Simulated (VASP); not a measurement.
# Mg3Sb2: structure and properties in VASP, part 2 of 5

Aim: relax Mg3Sb2 with LDA, compute its properties on that cell and hold them against experiment. The start is a cell from a database of measured crystal structures.

VASP 6.6.1; LDA; plane waves and PAW (Mg, Sb).

So far, gap on the k-mesh (eV): step 2 (full relaxation (LDA)) 0.147; step 3 (second relaxation) 0.147.

The database entry behind the starting cell differs from later determinations by our own check (about 0.5 % long), so it need not match the best structure at ambient conditions.

## 4. Single point with fields (LDA)

The relaxed cell gets a fresh self-consistent run, on a basis set for its own volume, to fix the density and to check the remaining stress.

File INCAR:

```
SYSTEM = Mg3Sb2
PREC = Accurate
ENCUT = 400
EDIFF = 1E-06
NELM = 100
ISMEAR = 1
SIGMA = 0.2
LREAL = .FALSE.
ALGO = Normal
GGA = CA
NBANDS = 14
LORBIT = 11
LWAVE = .FALSE.
LCHARG = .TRUE.
ISIF = 2
LELF = .TRUE.
LVHAR = .TRUE.
```

File POSCAR:

```
Mg3Sb2
1.0
    4.4993315010      0.0000000000      0.0000000000
   -2.2496657505      3.8965353799      0.0000000000
    0.0000000000      0.0000000000      7.1170229015
Mg Sb
3 2
Direct
    0.3333333333      0.6666666667      0.6322715899
    0.6666666667      0.3333333333      0.3677284101
    0.0000000000      0.0000000000      0.0000000000
    0.3333333333      0.6666666667      0.2243603282
    0.6666666667      0.3333333333      0.7756396718
```

File KPOINTS:

```
Automatic mesh
0
Gamma
6 6 3
0 0 0
```

Potentials, in the order of the species: Mg and Sb (LDA family, release 64).

Command:

```
> mpirun -np 4 vasp_std
```

The program printed:

```text
[banner, memory and clock lines left out]
running    4 mpi-ranks, on    1 nodes
 distrk:  each k-point on    4 cores,    1 groups
 distr:  one band on    1 cores,    4 groups

 POSCAR found type information on POSCAR MgSb
 POSCAR found :  2 types and       5 ions
 LDA part: xc-table for (Slater(with rela. corr.)+CA(PZ))
 , standard interpolation
|                                                                             |
|           W    W    AA    RRRRR   N    N  II  N    N   GGGG   !!!           |
|           W    W   A  A   R    R  NN   N  II  NN   N  G    G  !!!           |
|           W    W  A    A  R    R  N N  N  II  N N  N  G       !!!           |
|           W WW W  AAAAAA  RRRRR   N  N N  II  N  N N  G  GGG   !            |
|           WW  WW  A    A  R   R   N   NN  II  N   NN  G    G                |
|           W    W  A    A  R    R  N    N  II  N    N   GGGG   !!!           |
|                                                                             |
|     The number of bands has been changed from the values supplied in        |
|     The orbitals not found in the WAVECAR file will be initialized with     |
|     random numbers, which is usually adequate. For correlated               |
|     calculations, however, you should redo the groundstate calculation.     |
|     I found NBANDS = 14. Now, NBANDS = 16.                                  |
|                                                                             |

 POSCAR, INCAR and KPOINTS ok, starting setup
 FFT: planning ... GRIDC
 FFT: planning ... GRID_SOFT
 FFT: planning ... GRID
 WAVECAR not read
 entering main loop
       N       E                     dE             d eps       ncg     rms          rms(c)
DAV:   1     0.365921772588E+02    0.36592E+02   -0.43877E+03   544   0.612E+02
DAV:   2    -0.148218126722E+02   -0.51414E+02   -0.45829E+02   736   0.104E+02
DAV:   3    -0.177312785862E+02   -0.29095E+01   -0.28911E+01   736   0.271E+01
DAV:   4    -0.177620619070E+02   -0.30783E-01   -0.30782E-01   648   0.342E+00
DAV:   5    -0.177626359909E+02   -0.57408E-03   -0.57408E-03   768   0.500E-01    0.471E+00
DAV:   6    -0.171927731681E+02    0.56986E+00   -0.57945E-01   640   0.304E+00    0.274E+00
DAV:   7    -0.170673995232E+02    0.12537E+00   -0.39038E-01   720   0.252E+00    0.106E+00
DAV:   8    -0.170619836343E+02    0.54159E-02   -0.23411E-02   616   0.776E-01    0.696E-02
DAV:   9    -0.170618784102E+02    0.10522E-03   -0.72274E-04   704   0.170E-01    0.684E-02
DAV:  10    -0.170618805989E+02   -0.21887E-05   -0.57133E-05   656   0.424E-02    0.341E-02
DAV:  11    -0.170618824392E+02   -0.18403E-05   -0.23673E-05   624   0.207E-02    0.518E-03
DAV:  12    -0.170618812283E+02    0.12109E-05   -0.35413E-06   656   0.890E-03    0.347E-03
DAV:  13    -0.170618812518E+02   -0.23553E-07   -0.30481E-07   360   0.251E-03
   1 F= -.17061881E+02 E0= -.17062512E+02  d E =0.189148E-02
```

Run time: 7.4 s. Hardware: 4 MPI ranks of Intel Xeon Platinum 8259CL at 2.50GHz (Skylake/Cascade Lake), shared host; peak memory 0.51 GiB; 27 s of CPU time.

From OUTCAR (step 4):

```text
The static configuration has the point symmetry D_3d.

 Found     17 irreducible k-points:

   k-points           NKPTS =     17   k-points in BZ     NKDIM =     17   number of bands    NBANDS=     16

   NELECT =      16.0000    total number of electrons

 E-fermi :   4.8110

 k-point     1 :       0.0000    0.0000    0.0000
  band No.  band energies     occupation
    ...
      4       3.5925      2.00000
      5       3.5925      2.00000
      6       4.3327      2.00371
      7       4.3327      2.00371
      8       4.7634      1.39062
      9       5.9827     -0.00000
     10       5.9904     -0.00000
     11       7.8016     -0.00000
     12       7.8016     -0.00000
     13       8.5875     -0.00000
    ...

 k-point     2 :       0.1667    0.0000    0.0000
  band No.  band energies     occupation
    ...
      4       2.1364      2.00000
      5       3.0113      2.00000
      6       3.1166      2.00000
      7       4.2875      2.00135
      8       4.4606      2.03269
      9       6.3836     -0.00000
     10       7.0610     -0.00000
     11       7.7088     -0.00000
     12       8.1185     -0.00000
     13       8.1479     -0.00000
    ...

  Total       -0.0334980     -0.0334980     -0.0376987     -0.0000000      0.0000000     -0.0000000
  in kB       -0.4301353     -0.4301353     -0.4840748     -0.0000000      0.0000000     -0.0000000
  external PRESSURE =      -0.4481151 kB  Pullay stress =       0.0000000 kB

 POSITION                                       TOTAL-FORCE (eV/Angst)
 -----------------------------------------------------------------------------------
     -0.00000      2.59769      4.49989         0.000000     -0.000000     -0.002689
      2.24967      1.29885      2.61713         0.000000      0.000000      0.002689
      0.00000      0.00000      0.00000        -0.000000      0.000000      0.000000
     -0.00000      2.59769      1.59678        -0.000000      0.000000     -0.000060
      2.24967      1.29885      5.52025         0.000000     -0.000000      0.000060
 -----------------------------------------------------------------------------------
    total drift:                               -0.000000      0.000000     -0.000000

  FREE ENERGIE OF THE ION-ELECTRON SYSTEM (eV)
  ---------------------------------------------------
  free  energy   TOTEN  =       -17.0618812518 eV

  energy  without entropy=      -17.0637727329  energy(sigma->0) =      -17.06251175

[... 8 parts as in an earlier step ...]

[... 5 further parts left out ...]
```

This step gave:

```
SCF cycles : 13
bands      : 16
pressure   : -0.04481 GPa
```

Valence electrons inside each PAW sphere by angular momentum. Sphere charges, by row:

| atom | s (e) | p (e) | d (e) | tot (e) |
| --- | --- | --- | --- | --- |
| Mg1 | 0.192 | 0.147 | 0.026 | 0.365 |
| Mg2 | 0.192 | 0.147 | 0.026 | 0.365 |
| Mg3 | 0.158 | 0.111 | 0.022 | 0.291 |
| Sb4 | 1.128 | 1.456 | 0.014 | 2.597 |
| Sb5 | 1.128 | 1.456 | 0.014 | 2.597 |

ELF in the ac plane at fractional y = 0.333, with atoms of Mg and Sb within 0.2 Å of it. It is the smooth field of the valence electrons, not physical close to the nuclei.

Ten even steps from '_' (0.00) to '@' (0.84), each cell a mean:
```
--::::::::==++##%%%%%%##**==
==::::::==**%%@@@@@@@@@@%%##
**--::--++%%@@@@@@@@@@@@@@@@
##==::--**@@@@@@%%####@@@@@@
##==::==##@@@@@@##++**%%@@@@
##==::==##@@@@@@##****%%@@@@
##==::--**%%@@@@%%%%%%@@@@@@
**--::--++%%@@@@@@@@@@@@@@%%
++::..::==**%%%%@@@@@@@@%%##
--::..::--==**##%%@@@@%%**++
::::::::::--==**##%%##**++==
----------------------------
==++++++++==--..______..--==
************==::______..==**
############**--______::++##
%%%%%%%%%%%%##==..____--**##
%%@@@@@@%%%%**==::....--**##
%%@@@@@@%%##++--......::++##
%%@@@@@@%%**==::..__....--++
**%%@@%%##==::..______..::==
==**##**++--..............::
::--==----::::--======--::::
```
Columns run along a (4.5 Å), rows up along c (7.1 Å). Atoms in or near the plane, at fractional coordinates: Mg at (0.67, 0.37), Sb at (0.67, 0.78).

Electrostatic potential energy in the ac plane at fractional y = 0.333, with atoms of Mg and Sb within 0.2 Å of it. With pseudopotentials it is smooth inside the atoms' cores, unlike the true potential.

Values in eV, 22 rows by 14 columns, each cell a mean:
```
  1   0  -1   0   1   2   2   1  -1  -1  -1   0   1   2
  1   1   0   1   1   1   0  -4 -11 -16 -13  -5  -1   1
  1   1   1   1   1   0  -4 -19 -45 -57 -50 -26  -7  -1
  1   2   2   2   1  -1 -12 -45 -72 -75 -74 -56 -19  -3
  1   2   2   2   1  -2 -18 -56 -75 -75 -75 -66 -27  -4
  1   1   1   1   1  -2 -15 -50 -74 -75 -75 -61 -22  -3
  1   0   0   0   0  -1  -6 -26 -55 -66 -60 -35 -10  -1
  1   0  -1   0   0   0  -2  -7 -19 -27 -22  -9  -3   0
  1   0  -1   0   1   1   1  -1  -2  -3  -3  -1   1   1
  1   1   0   0   1   1   1   0  -1  -2  -1   0   1   1
  2   1   1   1   1   1   0  -2  -4  -6  -5  -2   0   1
  2   2   2   2   2   1  -2  -7 -14 -17 -16  -9  -3   0
  1   2   3   2   2   0  -5 -13 -22 -25 -23 -16  -7  -1
  1   2   2   2   1  -1  -6 -17 -25 -28 -26 -20  -9  -2
  1   1   1   1   1  -1  -5 -14 -23 -26 -24 -17  -7  -2
  0   0  -1  -1   0   0  -3  -9 -16 -19 -18 -11  -4  -1
  0  -1  -2  -1   0   0   0  -3  -6  -8  -7  -4  -1   0
  0  -1  -2  -1   0   1   1   0  -1  -1  -1   0   1   1
  1   0  -1  -1   0   2   2   2   2   1   2   2   2   2
  1   0  -1   0   1   2   3   3   3   3   3   3   3   2
  1   0  -1   0   1   2   3   3   3   3   3   3   3   2
  1   0  -1  -1   0   2   2   3   2   2   2   2   2   2
```
Columns run along a (4.5 Å; values clipped at the 3rd and 97th percentile), rows up along c (7.1 Å). Atoms in or near the plane, at fractional coordinates: Mg at (0.67, 0.37), Sb at (0.67, 0.78).

Valence density in the ac plane at fractional y = 0.333, with atoms of Mg and Sb within 0.2 Å of it. It is the smooth field of the valence electrons, not physical close to the nuclei.

Ten even steps from '_' (-0.31 e/Å³) to '@' (0.39 e/Å³), each cell a mean:
```
++++++++++++****######****++
++++++++++**##%%@@@@@@%%##**
**++++++++**%%@@@@@@@@@@%%##
**++++++**##@@@@**==++@@@@%%
**++++++**##@@@@==__::%%@@%%
**++++++**##@@@@++::==%%@@%%
**++++++**##%%@@@@%%%%@@@@##
**++++++++**##@@@@@@@@@@%%**
++++++++++****##%%%%%%##****
++++++++++++****######****++
++++++++++++++**********++++
++++++++++++++++++++++++++++
++++++++++++++++++==++++++++
**********++++++======++++++
**************++++====++++**
**########****++++++++++****
##########****++++++++++****
##########**++++++++++++++**
**######****++++++++++++++**
**********++++++++==++++++++
++******++++++++++++++++++++
++++++++++++++++++++++++++++
```
Columns run along a (4.5 Å), rows up along c (7.1 Å). Atoms in or near the plane, at fractional coordinates: Mg at (0.67, 0.37), Sb at (0.67, 0.78).

In this run the pressure is -0.04 GPa, small enough to go on.

## 5. Bands along the symmetry lines (LDA)

The mesh alone shows little of the dispersion and can miss band extrema, so KPOINTS_OPT adds a path through the symmetry points after the self-consistent cycle.

File INCAR:

```
SYSTEM = Mg3Sb2
PREC = Accurate
ENCUT = 400
EDIFF = 1E-06
NELM = 100
ISMEAR = 1
SIGMA = 0.2
LREAL = .FALSE.
ALGO = Normal
GGA = CA
NBANDS = 23
LORBIT = 11
LWAVE = .FALSE.
LCHARG = .FALSE.
KPAR = 4
```

POSCAR is that of step 4.

KPOINTS is that of step 4.

File KPOINTS_OPT:

```
Line mode
16
Line-mode
Reciprocal
  0.00000000   0.00000000   0.00000000 GAMMA
  0.50000000   0.00000000   0.00000000 M

  0.50000000   0.00000000   0.00000000 M
  0.33333333   0.33333333   0.00000000 K

  0.33333333   0.33333333   0.00000000 K
  0.00000000   0.00000000   0.00000000 GAMMA

  0.00000000   0.00000000   0.00000000 GAMMA
  0.00000000   0.00000000   0.50000000 A

  0.00000000   0.00000000   0.50000000 A
  0.50000000   0.00000000   0.50000000 L

  0.50000000   0.00000000   0.50000000 L
  0.33333333   0.33333333   0.50000000 H

  0.33333333   0.33333333   0.50000000 H
  0.00000000   0.00000000   0.50000000 A

  0.50000000   0.00000000   0.50000000 L
  0.50000000   0.00000000   0.00000000 M

  0.33333333   0.33333333   0.00000000 K
  0.33333333   0.33333333   0.50000000 H
```

Command:

```
> mpirun -np 4 vasp_std
```

The program printed:

```text
[... set-up lines as in an earlier step ...]
 entering main loop
       N       E                     dE             d eps       ncg     rms          rms(c)
DAV:   1     0.304292271979E+02    0.30429E+02   -0.40909E+03   782   0.423E+02
DAV:   2    -0.150496165146E+02   -0.45479E+02   -0.41387E+02   958   0.801E+01
DAV:   3    -0.177371352024E+02   -0.26875E+01   -0.26631E+01   986   0.195E+01
DAV:   4    -0.177622199731E+02   -0.25085E-01   -0.25081E-01   902   0.228E+00
DAV:   5    -0.177626410823E+02   -0.42111E-03   -0.42110E-03   978   0.309E-01    0.471E+00
DAV:   6    -0.171917550418E+02    0.57089E+00   -0.36635E-01   887   0.212E+00    0.265E+00
DAV:   7    -0.170671812389E+02    0.12457E+00   -0.28742E-01   936   0.180E+00    0.104E+00
DAV:   8    -0.170619078095E+02    0.52734E-02   -0.22866E-02   845   0.581E-01    0.228E-01
DAV:   9    -0.170619046864E+02    0.31230E-05   -0.60225E-04   964   0.126E-01    0.967E-02
DAV:  10    -0.170618818085E+02    0.22878E-04   -0.88095E-05   901   0.381E-02    0.252E-02
DAV:  11    -0.170618814771E+02    0.33139E-06   -0.11766E-05   985   0.138E-02    0.370E-03
DAV:  12    -0.170618812056E+02    0.27143E-06   -0.14354E-06   856   0.471E-03
   1 F= -.17061881E+02 E0= -.17062512E+02  d E =0.189153E-02
 Start KPOINTS_OPT (optional k-point list driver)
k-point batch [1-17\144]
       N       E                     dE             ncg
DAV:   1     0.988420543193E+03   -0.24520E+04      782
DAV:   2     0.219980186109E+03   -0.76844E+03      922
DAV:   3     0.172366712786E+03   -0.47613E+02     1000
DAV:   4     0.171900504966E+03   -0.46621E+00      866
DAV:   5     0.171893957456E+03   -0.65475E-02      957
DAV:   6     0.171893809303E+03   -0.14815E-03      880
DAV:   7     0.171893804947E+03   -0.43563E-05      941
DAV:   8     0.171893804826E+03   -0.12085E-06      598
[...]
k-point batch [137-144\144]
       N       E                     dE             ncg
DAV:   1     0.408471378971E+04   -0.32388E+04      368
DAV:   2     0.375234649770E+04   -0.33237E+03      485
DAV:   3     0.373355621635E+04   -0.18790E+02      473
DAV:   4     0.373338624585E+04   -0.16997E+00      466
DAV:   5     0.373338362720E+04   -0.26187E-02      473
DAV:   6     0.373338356686E+04   -0.60336E-04      466
DAV:   7     0.373338356511E+04   -0.17485E-05      457
DAV:   8     0.373338356507E+04   -0.46382E-07      338
```

It took 41 s on 4 MPI ranks; peak memory 0.8 GiB.

OUTCAR, selected parts (step 5):

```text
   k-points           NKPTS =     17   k-points in BZ     NKDIM =     17   number of bands    NBANDS=     23

   NELECT =      16.0000    total number of electrons

 E-fermi :   4.8110

 k-point     1 :       0.0000    0.0000    0.0000
  band No.  band energies     occupation
    ...
      4       3.5924      2.00000
      5       3.5924      2.00000
      6       4.3326      2.00370
      7       4.3326      2.00370
      8       4.7633      1.39099
      9       5.9826     -0.00000
     10       5.9903     -0.00000
     11       7.8015     -0.00000
     12       7.8015     -0.00000
     13       8.5874     -0.00000
    ...

  Total       -0.0314757     -0.0314757     -0.0357777     -0.0000000      0.0000000      0.0000000
  in kB       -0.4041678     -0.4041678     -0.4594072     -0.0000000      0.0000000      0.0000000
  external PRESSURE =      -0.4225809 kB  Pullay stress =       0.0000000 kB

 POSITION                                       TOTAL-FORCE (eV/Angst)
 -----------------------------------------------------------------------------------
     -0.00000      2.59769      4.49989         0.000000     -0.000000     -0.002686
      2.24967      1.29885      2.61713         0.000000      0.000000      0.002686
      0.00000      0.00000      0.00000         0.000000      0.000000      0.000000
     -0.00000      2.59769      1.59678         0.000000      0.000000     -0.000026
      2.24967      1.29885      5.52025        -0.000000      0.000000      0.000026
 -----------------------------------------------------------------------------------
    total drift:                               -0.000000      0.000000     -0.000000

  FREE ENERGIE OF THE ION-ELECTRON SYSTEM (eV)
  ---------------------------------------------------
  free  energy   TOTEN  =       -17.0618812056 eV

  energy  without entropy=      -17.0637727384  energy(sigma->0) =      -17.06251172

[... 8 parts as in an earlier step ...]

[... 8 further parts left out ...]
```

Spin-orbit coupling is off here; with elements this heavy it splits and shifts levels by tenths of an eV or more.

Numbers from this step:

```yaml
scf_cycles: 12
bands: 23
pressure: -0.04226 GPa
least_gap_on_mesh_and_path: 0.1474 eV
least_direct_gap_on_mesh_and_path: 1.219 eV
```

Electronic bands along the path, in eV, zero at the valence-band top; v1 is the highest filled band, c1 the lowest empty one:

| point | v4 | v3 | v2 | v1 | c1 | c2 | c3 | c4 |
| --- | --- | --- | --- | --- | --- | --- | --- | --- |
| Γ | -1.17 | -0.43 | -0.43 | 0.00 | 1.22 | 1.23 | 3.04 | 3.04 |
| 0.47 of the way | -2.41 | -1.91 | -0.64 | -0.59 | 1.17 | 2.37 | 2.80 | 3.26 |
| M | -3.43 | -2.44 | -2.34 | -0.95 | 0.30 | 1.98 | 2.10 | 2.77 |
| 0.53 of the way | -3.36 | -3.23 | -2.35 | -1.98 | 0.64 | 2.10 | 3.46 | 3.94 |
| K | -3.77 | -2.72 | -2.72 | -2.67 | 0.15 | 4.19 | 4.30 | 4.30 |
| 0.47 of the way | -3.51 | -2.20 | -1.38 | -1.06 | 1.47 | 2.63 | 2.64 | 3.43 |
| Γ | -1.17 | -0.43 | -0.43 | 0.00 | 1.22 | 1.23 | 3.04 | 3.04 |
| 0.47 of the way | -1.08 | -1.08 | -0.53 | -0.53 | 1.37 | 1.97 | 2.82 | 2.82 |
| A | -0.82 | -0.82 | -0.80 | -0.80 | 1.77 | 1.93 | 2.68 | 2.68 |
| 0.53 of the way | -2.10 | -1.89 | -1.59 | -1.36 | 0.87 | 1.77 | 3.13 | 3.36 |
| L | -1.99 | -1.76 | -1.72 | -1.64 | 0.44 | 1.24 | 1.70 | 2.10 |
| 0.53 of the way | -3.35 | -2.89 | -1.22 | -1.18 | 1.32 | 1.51 | 2.66 | 2.98 |
| H | -4.23 | -3.52 | -1.05 | -1.05 | 1.75 | 1.75 | 2.46 | 2.60 |
| 0.53 of the way | -2.20 | -2.08 | -1.66 | -1.65 | 1.72 | 2.54 | 2.88 | 3.49 |
| A | -0.82 | -0.82 | -0.80 | -0.80 | 1.77 | 1.93 | 2.68 | 2.68 |
| jump to L | -1.99 | -1.76 | -1.72 | -1.64 | 0.44 | 1.24 | 1.70 | 2.10 |
| 0.53 of the way | -2.88 | -2.31 | -1.70 | -1.23 | 0.26 | 1.14 | 2.69 | 3.32 |
| M | -3.43 | -2.44 | -2.34 | -0.95 | 0.30 | 1.98 | 2.10 | 2.77 |
| jump to K | -3.77 | -2.72 | -2.72 | -2.67 | 0.15 | 4.19 | 4.30 | 4.30 |
| 0.53 of the way | -4.28 | -3.12 | -1.80 | -1.80 | 1.00 | 2.79 | 2.79 | 4.00 |
| H | -4.23 | -3.52 | -1.05 | -1.05 | 1.75 | 1.75 | 2.46 | 2.60 |

Of the projections kept (Mg, Sb), the largest for each band there; the rest of the weight can lie on other orbitals:

| point | v4 | v3 | v2 | v1 | c1 | c2 | c3 | c4 |
| --- | --- | --- | --- | --- | --- | --- | --- | --- |
| Γ | Sb 0.88 | Sb 0.91 | Sb 0.91 | Sb 0.93 | Sb 0.68 | Mg 0.50 | Mg 0.61 | Mg 0.61 |
| M | Sb 0.72 | Sb 0.82 | Sb 0.66 | Sb 0.89 | Mg 0.66 | Sb 0.53 | Sb 0.67 | Mg 0.67 |
| K | Sb 0.67 | Sb 0.74 | Sb 0.74 | Sb 0.82 | Mg 0.83 | Sb 0.70 | Sb 0.65 | Sb 0.65 |
| Γ | Sb 0.88 | Sb 0.91 | Sb 0.91 | Sb 0.93 | Sb 0.68 | Mg 0.50 | Mg 0.61 | Mg 0.61 |
| A | Sb 0.87 | Sb 0.87 | Sb 0.93 | Sb 0.93 | Sb 0.61 | Mg 0.50 | Mg 0.68 | Mg 0.68 |
| L | Sb 0.85 | Sb 0.79 | Sb 0.82 | Sb 0.87 | Mg 0.63 | Sb 0.60 | Mg 0.76 | Mg 0.51 |

The path finds the gap of the mesh within 0.02 eV, so the mesh comes close to both band edges.

(Part 2 of 5 ends here.)

[Lines on the potential files, build, host, timing and source positions are cut from VASP's logs without a mark.]

[Logs are printed without paths, hosts, clocks, repeated set-up lines and the standing remarks that a program may print on its own settings, such as how far it seeks lower states.]

[Hosts, paths, dates, database ids (printed as entryN), source tags and the programs' standing remarks are cut or masked in the printed files.]

[A measured line is paired with the nearest computed mode of its activity, which favours agreement.]

[In band tables of VASP the shares of atoms and orbitals are scaled to a sum of 1 inside the atoms' spheres.]
